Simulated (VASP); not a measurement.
# CuPd (R-3m) in VASP: notebook

The runs below take CuPd through single point, with PBEsol.

All numbers are computed with VASP 6.6.1; they aren't measurements. Logs are shortened: lines on timing, memory, paths and dates and some standing lists are left out, and cuts for length are marked.

**1. The cell of the first run**

Symmetry: R-3m, No. 166, trigonal system. The conventional cell has a = 2.654 Å, b = 2.654 Å, c = 12.398 Å, α = 90.00°, β = 90.00°, γ = 120.00°. Cu (site symmetry -3m) has 6 Pd at 2.57 Å and 6 Cu at 2.65 Å within 3.4 Å. Pd (site symmetry -3m) has 6 Cu at 2.57 Å and 6 Pd at 2.65 Å within 3.4 Å.

**2. Single point, PBEsol**

File INCAR:

```
SYSTEM = CuPd
PREC     = Accurate       ! precision mode
ENCUT    = 520            ! plane-wave cutoff, eV
EDIFF    = 1E-7           ! SCF threshold, eV
ISMEAR   = 1              ! smearing method
SIGMA    = 0.1            ! smearing width, eV
LREAL    = .FALSE.        ! projectors in reciprocal space
LASPH    = .TRUE.         ! aspherical terms in the spheres
NELM     = 60             ! most SCF steps
ALGO     = Normal         ! electronic algorithm
ISIF     = 2              ! what is computed and relaxed
LWAVE    = .FALSE.        ! write WAVECAR
LCHARG   = .FALSE.        ! write CHGCAR
GGA      = PS             ! functional
NBANDS   = 18             ! bands
```

File KPOINTS:

```
Automatic mesh
0
G
  12 12 12
  0 0 0
```

File POSCAR:

```
CuPd
1.0
    1.3269248124      0.7661000101      4.1328297113
   -1.3269248124      0.7661000101      4.1328297113
    0.0000000000     -1.5322000202      4.1328297113
Cu Pd
1 1
Direct
    0.0000000000      0.0000000000      0.0000000000
    0.5000000000      0.5000000000      0.5000000000
```

Potentials or basis: VASP PAW PBE potentials, release 64 (Cu, Pd).

Run with:

```
$ cat potpaw_PBE.64/Cu/POTCAR potpaw_PBE.64/Pd/POTCAR > POTCAR
$ mpirun -np 1 vasp_std > vasp.out
```

OUTCAR:

```text
SYSTEM = CuPd
   PREC = Accurate
   ENCUT = 520
   EDIFF = 1E-7
   ISMEAR = 1
   LREAL = .FALSE.
   LASPH = .TRUE.
   NELM = 60
   ISIF = 2
   GGA = PS

 ion  position               nearest neighbor table
   1  0.000  0.000  0.000-   2 2.57   2 2.57   2 2.57   2 2.57   2 2.57   2 2.57
   2  0.500  0.500  0.500-   1 2.57   1 2.57   1 2.57   1 2.57   1 2.57   1 2.57

  LATTYP: Found a trigonal (rhomboedric) cell.
 ALAT       =     4.4077114363
 COS(alpha) =     0.8187423617

  Lattice vectors:

 A1 = (   1.3269248124,   0.7661000101,   4.1328297113)
 A2 = (  -1.3269248124,   0.7661000101,   4.1328297113)
 A3 = (   0.0000000000,  -1.5322000202,   4.1328297113)

Analysis of symmetry for initial positions (statically):
=====================================================================
 Subroutine PRICEL returns:
 Original cell was already a primitive cell.

 Routine SETGRP: Setting up the symmetry group for a
 trigonal (rhombohedral) supercell.

 Subroutine GETGRP returns: Found 12 space group operations
 (whereof 12 operations were pure point group operations)
 out of a pool of 12 trial point group operations.

The static configuration has the point symmetry D_3d.

Analysis of symmetry for dynamics (positions and initial velocities):
=====================================================================
 Subroutine PRICEL returns:
 Original cell was already a primitive cell.

 Routine SETGRP: Setting up the symmetry group for a
 trigonal (rhombohedral) supercell.

 Subroutine GETGRP returns: Found 12 space group operations
 (whereof 12 operations were pure point group operations)
 out of a pool of 12 trial point group operations.

The dynamic configuration has the point symmetry D_3d.

 Subroutine INISYM returns: Found 12 space group operations
 (whereof 12 operations are pure point group operations),
 and found     1 'primitive' translations

----------------------------------------------------------------------------------------

                                     Primitive cell

  volume of cell :      25.2075

  direct lattice vectors                    reciprocal lattice vectors
     1.326924812  0.766100010  4.132829711     0.376811101  0.217552101  0.080654989
    -1.326924812  0.766100010  4.132829711    -0.376811101  0.217552101  0.080654989
     0.000000000 -1.532200020  4.132829711     0.000000000 -0.435104202  0.080654989

  length of vectors
     4.407711436  4.407711436  4.407711234     0.442516384  0.442516384  0.442516546

  position of ions in fractional coordinates (direct lattice)
     0.000000000  0.000000000  0.000000000
     0.500000000  0.500000000  0.500000000

  ion indices of the primitive-cell ions
   primitive index   ion index
                 1           1
                 2           2

----------------------------------------------------------------------------------------

 KPOINTS: Automatic mesh

Automatic generation of k-mesh.
 Grid dimensions read from file:
 generate k-points for:   12   12   12

 Generating k-lattice:

  Cartesian coordinates                     Fractional coordinates (reciprocal lattice)
     0.031400925  0.018129342  0.006721249     0.083333333  0.000000000 -0.000000000
    -0.031400925  0.018129342  0.006721249     0.000000000  0.083333333 -0.000000000
     0.000000000 -0.036258683  0.006721249    -0.000000000 -0.000000000  0.083333333

  Length of vectors
     0.036876365  0.036876365  0.036876379

  Shift w.r.t. Gamma in fractional coordinates (k-lattice)
     0.000000000  0.000000000  0.000000000

 Subroutine IBZKPT returns following result:
 ===========================================

 Found    189 irreducible k-points:

 Following reciprocal coordinates:
            Coordinates               Weight
  0.000000  0.000000  0.000000      1.000000
  0.083333 -0.000000 -0.000000      6.000000
  0.166667 -0.000000 -0.000000      6.000000
  0.250000 -0.000000 -0.000000      6.000000
  0.333333 -0.000000 -0.000000      6.000000
  0.416667 -0.000000 -0.000000      6.000000
[... 16 lines left out ...]
  0.500000  0.166667 -0.000000     12.000000
 -0.416667  0.166667  0.000000     12.000000
 [... further k-points ...]
   k-points           NKPTS =    189   k-points in BZ     NKDIM =    189   number of bands    NBANDS=     18
   number of dos      NEDOS =    301   number of ions     NIONS =      2
   total plane-waves  NPLWV =  46656
   dimension x,y,z NGX =    36 NGY =   36 NGZ =   36
   dimension x,y,z NGXF=    72 NGYF=   72 NGZF=   72
   ions per type =               1   1
   NGX,Y,Z   is equivalent  to a cutoff of  13.58, 13.58, 13.58 a.u.
   NGXF,Y,Z  is equivalent  to a cutoff of  27.16, 27.16, 27.16 a.u.
 SYSTEM =  CuPd
   PREC   = accura    normal or accurate (medium, high low for compatibility)
   ISTART =      0    job   : 0-new  1-cont  2-samecut
   ICHARG =      2    charge: 1-file 2-atom 10-const
   ISPIN  =      1    spin polarized calculation?
   LNONCOLLINEAR =      F non collinear calculations
   LSORBIT =      F    spin-orbit coupling
   LASPH  =      T    aspherical Exc in radial PAW
   ENCUT  =  520.0 eV  38.22 Ry    6.18 a.u.   8.20  8.20  8.20*2*pi/ulx,y,z
   NELM   =     60;   NELMIN=  2; NELMDL= -5     # of ELM steps
   EDIFF  = 0.1E-06   stopping-criterion for ELM
   LREAL  =      F    real-space projection
   EDIFFG = 0.1E-05   stopping-criterion for IOM
   NSW    =      0    number of steps for IOM
   IBRION =     -1    ionic relax: 0-MD 1-quasi-New 2-CG
   NFREE  =      0    steps in history (QN), initial steepest desc. (CG)
   ISIF   =      2    stress and relaxation
   ISYM   =      2    0-nonsym 1-usesym 2-fastsym
   POTIM  = 0.5000    time-step for ionic-motion
   TEBEG  =    0.0;   TEEND  =   0.0 temperature during run
   PSTRESS=    0.0 pullay stress
   NELECT =      21.0000    total number of electrons
   NUPDOWN=      -1.0000    fix difference up-down
   EMIN   =  10.00;   EMAX   =-10.00  energy-range for DOS
   EFERMI =   0.00;   METHOD = LEGACY
   ISMEAR =     1;   SIGMA  =   0.10  broadening in eV -4-tet -1-fermi 0-gaus
   EFERMI_NEDOS =   21; number of points for ismear=-14 and -15
   IALGO  =     38    algorithm
   IMIX   =      4    mixing-type and parameters
     AMIX     =   0.40;   BMIX     =  1.00
     AMIX_MAG =   1.60;   BMIX_MAG =  1.00
  volume/ion in A,a.u.               =      12.60        85.05
  Fermi-wavevector in a.u.,A,eV,Ry     =   1.540415  2.910962 32.284972  2.372878
  Thomas-Fermi vector in A             =   2.646505
   LORBIT       =      0    0 simple, 1 ext, 2 COOP (PROOUT), +10 PAW based schemes
   GGA     = PS    functional components
   LHFCALC =     F    Hartree Fock is set to
   AEXX    =    0.0000 exact exchange contribution
   IVDW    =     0    specifies the selected vdW correction
   LEPSILON=     F    determine dielectric tensor
   LRPA    =     F    only Hartree local field effects (RPA)
 non-spin polarized calculation
 Methfessel and Paxton  Order N= 1 SIGMA  =   0.10
  energy-cutoff  :      520.00
  volume of cell :       25.21
 maximum number of plane-waves:       696
 NGX is ok and might be reduce to    36
   NGX = 17   NGY = 17   NGZ = 17

 number of electron      21.0000003 magnetization

 Free energy of the ion-electron system (eV)
  ---------------------------------------------------
  ext. energy  EPLUGINS =         0.00000000
  ---------------------------------------------------
  free energy    TOTEN  =       -10.42397838 eV

  energy without entropy =      -10.42379521  energy(sigma->0) =      -10.42391733

 E-fermi :   9.4470     XC(G=0): -13.4670

 val. band max:        9.4370781441   @ k =   0.4167   0.3333  -0.0000
 cond. band min:       9.4469999398   @ k =   0.4167   0.3333   0.2500
 fundamental gap:      0.0099217957
 Fermi energy:         9.4469572507

 k-point     1 :       0.0000    0.0000    0.0000
  band No.  band energies     occupation
      1       0.8010      2.00000
      2       3.7695      2.00000
      3       6.0315      2.00000
      4       6.0315      2.00000
      5       6.5786      2.00000
      6       6.5786      2.00000
[... 10 lines left out ...]
     17      29.6365      0.00000
     18      33.9266      0.00000

 k-point     2 :       0.0833   -0.0000   -0.0000
  band No.  band energies     occupation
      1       1.0322      2.00000
      2       3.9396      2.00000
      3       5.9226      2.00000
      4       6.1710      2.00000
      5       6.4766      2.00000
      6       6.6346      2.00000
[... 10 lines left out ...]
     17      29.2391      0.00000
     18      32.2924      0.00000

 k-point     3 :       0.1667   -0.0000   -0.0000
  band No.  band energies     occupation
      1       1.6931      2.00000
      2       4.3724      2.00000
      3       5.6803      2.00000
      4       6.1479      2.00000
      5       6.5146      2.00000
      6       6.8186      2.00000
[... 10 lines left out ...]
     17      28.7039      0.00000
     18      30.3102      0.00000

 k-point     4 :       0.2500   -0.0000   -0.0000
  band No.  band energies     occupation
      1       2.6656      2.00000
      2       4.6615      2.00000
      3       5.5889      2.00000
      4       5.7524      2.00000
      5       6.6828      2.00000
      6       6.8071      2.00000
[... 10 lines left out ...]
     17      27.8790      0.00000
     18      30.1154      0.00000

 k-point     5 :       0.3333   -0.0000   -0.0000
  band No.  band energies     occupation
      1       3.6148      2.00000
      2       4.5930      2.00000
      3       5.2004      2.00000
      4       6.1123      2.00000
      5       6.4438      2.00000
      6       6.7756      2.00000
[... 10 lines left out ...]
     17      27.1231      0.00000
     18      28.2991      0.00000

 k-point     6 :       0.4167   -0.0000   -0.0000
  band No.  band energies     occupation
      1       3.8569      2.00000
      2       4.6451      2.00000
      3       5.3165      2.00000
      4       6.1559      2.00000
      5       6.3829      2.00000
      6       6.7892      2.00000
[... 10 lines left out ...]
     17      26.4425      0.00000
     18      26.9034      0.00000

 k-point     7 :       0.5000   -0.0000   -0.0000
  band No.  band energies     occupation
      1       3.8219      2.00000
      2       4.5986      2.00000
      3       5.5624      2.00000
      4       6.1384      2.00000
      5       6.3479      2.00000
      6       6.8376      2.00000
[... 10 lines left out ...]
     17      25.6785      0.00000
     18      26.3390      0.00000

 k-point     8 :       0.0833    0.0833    0.0000
  band No.  band energies     occupation
      1       1.0554      2.00000
      2       3.9384      2.00000
      3       5.9296      2.00000
      4       6.1732      2.00000
      5       6.4876      2.00000
      6       6.6348      2.00000
[... 10 lines left out ...]
     17      29.4002      0.00000
     18      32.2453      0.00000
[... 229 lines left out ...]
     17      28.9067      0.00000
     18      30.3364      0.00000

 k-point    20 :       0.2500    0.1667   -0.0000
  band No.  band energies     occupation
      1       2.3998      2.00000
      2       4.6193      2.00000
      3       5.5741      2.00000
      4       5.7811      2.00000
      5       6.5824      2.00000
      6       6.7086      2.00000
[... 10 lines left out ...]
     17      29.2673      0.00000
     18      30.4437      0.00000

 k-point    21 :       0.3333    0.1667   -0.0000
  band No.  band energies     occupation
      1       3.2914      2.00000
      2       5.0231      2.00000
      3       5.3377      2.00000
      4       5.4300      2.00000
      5       6.4466      2.00000
      6       6.5219      2.00000
[... 10 lines left out ...]
     17      27.1171      0.00000
     18      31.5086      0.00000

 k-point    22 :       0.4167    0.1667   -0.0000
  band No.  band energies     occupation
      1       4.1435      2.00000
      2       4.9154      2.00000
      3       5.2590      2.00000
      4       5.6954      2.00000
      5       6.2531      2.00000
      6       6.2820      2.00000
[... 10 lines left out ...]
     17      24.6151      0.00000
     18      29.0088      0.00000

 k-point    23 :       0.5000    0.1667   -0.0000
  band No.  band energies     occupation
      1       4.5252      2.00000
      2       4.6529      2.00000
      3       5.5861      2.00000
      4       5.8232      2.00000
      5       6.0684      2.00000
      6       6.3064      2.00000
[... 10 lines left out ...]
     17      23.2475      0.00000
     18      26.4774      0.00000

 k-point    24 :      -0.4167    0.1667    0.0000
  band No.  band energies     occupation
      1       4.4808      2.00000
      2       4.6911      2.00000
      3       5.6214      2.00000
      4       5.8095      2.00000
      5       6.1757      2.00000
      6       6.3528      2.00000
[... 10 lines left out ...]
     17      23.2202      0.00000
     18      26.4709      0.00000

 [... further k-points ...]
[... 5 lines left out ...]
  --------------------------------------------------------------------------------------
  -------------------------------------------------------------------------------------
  Total        1.1396172      1.1396160      1.5536529      0.0000000      0.0000000      0.0000000
  in kB       72.4334247     72.4333514     98.7493017      0.0000000      0.0000000      0.0000000
  external PRESSURE =      81.2053592 kB  Pullay stress =       0.0000000 kB

 VOLUME and BASIS-vectors are now :
 -----------------------------------------------------------------------------
  energy-cutoff  :      520.00
  volume of cell :       25.21
      direct lattice vectors                 reciprocal lattice vectors
     1.326924812  0.766100010  4.132829711     0.376811101  0.217552101  0.080654989
    -1.326924812  0.766100010  4.132829711    -0.376811101  0.217552101  0.080654989
     0.000000000 -1.532200020  4.132829711     0.000000000 -0.435104202  0.080654989

 POSITION                                       TOTAL-FORCE (eV/Angst)
 -----------------------------------------------------------------------------------
      0.00000      0.00000      0.00000         0.000000      0.000000     -0.000000
      0.00000      0.00000      6.19924        -0.000000     -0.000000      0.000000
 -----------------------------------------------------------------------------------
    total drift:                                0.000000      0.000000      0.000000

  FREE ENERGIE OF THE ION-ELECTRON SYSTEM (eV)
  ---------------------------------------------------
  free  energy   TOTEN  =       -10.4239783836 eV

  energy  without entropy=      -10.4237952140  energy(sigma->0) =      -10.42391733
```

It took 2.8 min on 1 thread of AMD EPYC 9R14 (Zen 4), shared host; peak memory 0.24 GiB.

What came out:

```yaml
Free_energy: -10.4240 eV
Pressure: 8.1 GPa
```

Stress tensor (GPa, compression positive):
```
7.24 0.00 0.00
0.00 7.24 0.00
0.00 0.00 9.87
```

Levels at points of the mesh, in eV from the Fermi level:
| k point | band 8 | band 9 | band 10 | band 11 | band 12 | band 13 | band 14 | band 15 |
| --- | --- | --- | --- | --- | --- | --- | --- | --- |
| (0.00, 0.00, 0.00) | -1.74 | -1.74 | -0.54 | -0.54 | 0.38 | 6.84 | 17.23 | 19.93 |
| (0.50, 0.00, 0.00) | -1.95 | -1.38 | 0.04 | 1.51 | 3.24 | 7.47 | 9.90 | 13.14 |
| (0.50, 0.50, 0.00) | -0.59 | -0.34 | -0.32 | 0.08 | 2.53 | 5.72 | 9.84 | 12.52 |
| (0.50, 0.50, 0.50) | -2.50 | -1.91 | -1.91 | -1.24 | -1.24 | 13.79 | 16.63 | 17.85 |

Caveat: the PAW data sets were made with another functional, which shifts forces and pressure a little.

**3. Single point, PBEsol**

This run uses another cell than the first one, of 12.87 Å³/atom, 1.021 times its volume.

File INCAR:

```
PREC = Accurate
ENCUT = 520
EDIFF = 1E-6
ISMEAR = 1
SIGMA = 0.1
LREAL = False
LASPH = True
NELM = 100
ALGO = Normal
ISIF = 2
LWAVE = False
LCHARG = False
GGA = PS
NBANDS = 18
```

File KPOINTS:

```
Automatic mesh
0
Gamma
  12 12 12
```

File POSCAR:

```
CuPd
1.0
    1.3362696612      0.7714952584      4.1619351048
   -1.3362696612      0.7714952584      4.1619351048
    0.0000000000     -1.5429905167      4.1619351048
Cu Pd
1 1
Direct
    0.0000000000      0.0000000000      0.0000000000
    0.5000000000      0.5000000000      0.5000000000
```

Potentials or basis: VASP PAW PBE potentials, release 64 (Cu, Pd).

Run with:

```
$ cat potpaw_PBE.64/Cu/POTCAR potpaw_PBE.64/Pd/POTCAR > POTCAR
$ mpirun -np 1 vasp_std > vasp.out
```

It took 2.8 min on 1 thread of AMD EPYC 9R14 (Zen 4), shared host; peak memory 0.23 GiB.

It converged, with:

```
Free energy : -10.4439 eV
Pressure    : 3.6 GPa
```

Stress tensor (GPa, compression positive):
```
2.82 0.00 0.00
0.00 2.82 0.00
0.00 0.00 5.16
```

Levels at points of the mesh, in eV from the Fermi level:
| k point | band 9 | band 10 | band 11 | band 12 | band 13 | band 14 |
| --- | --- | --- | --- | --- | --- | --- |
| (0.00, 0.00, 0.00) | -1.69 | -0.53 | -0.53 | 0.43 | 6.68 | 17.21 |
| (0.50, 0.00, 0.00) | -1.35 | 0.04 | 1.49 | 3.19 | 7.38 | 9.73 |
| (0.50, 0.50, 0.00) | -0.32 | -0.27 | 0.07 | 2.54 | 5.59 | 9.65 |
| (0.50, 0.50, 0.50) | -1.86 | -1.86 | -1.21 | -1.21 | 13.66 | 16.38 |

Caveat: the PAW data sets were made with another functional, which shifts forces and pressure a little.
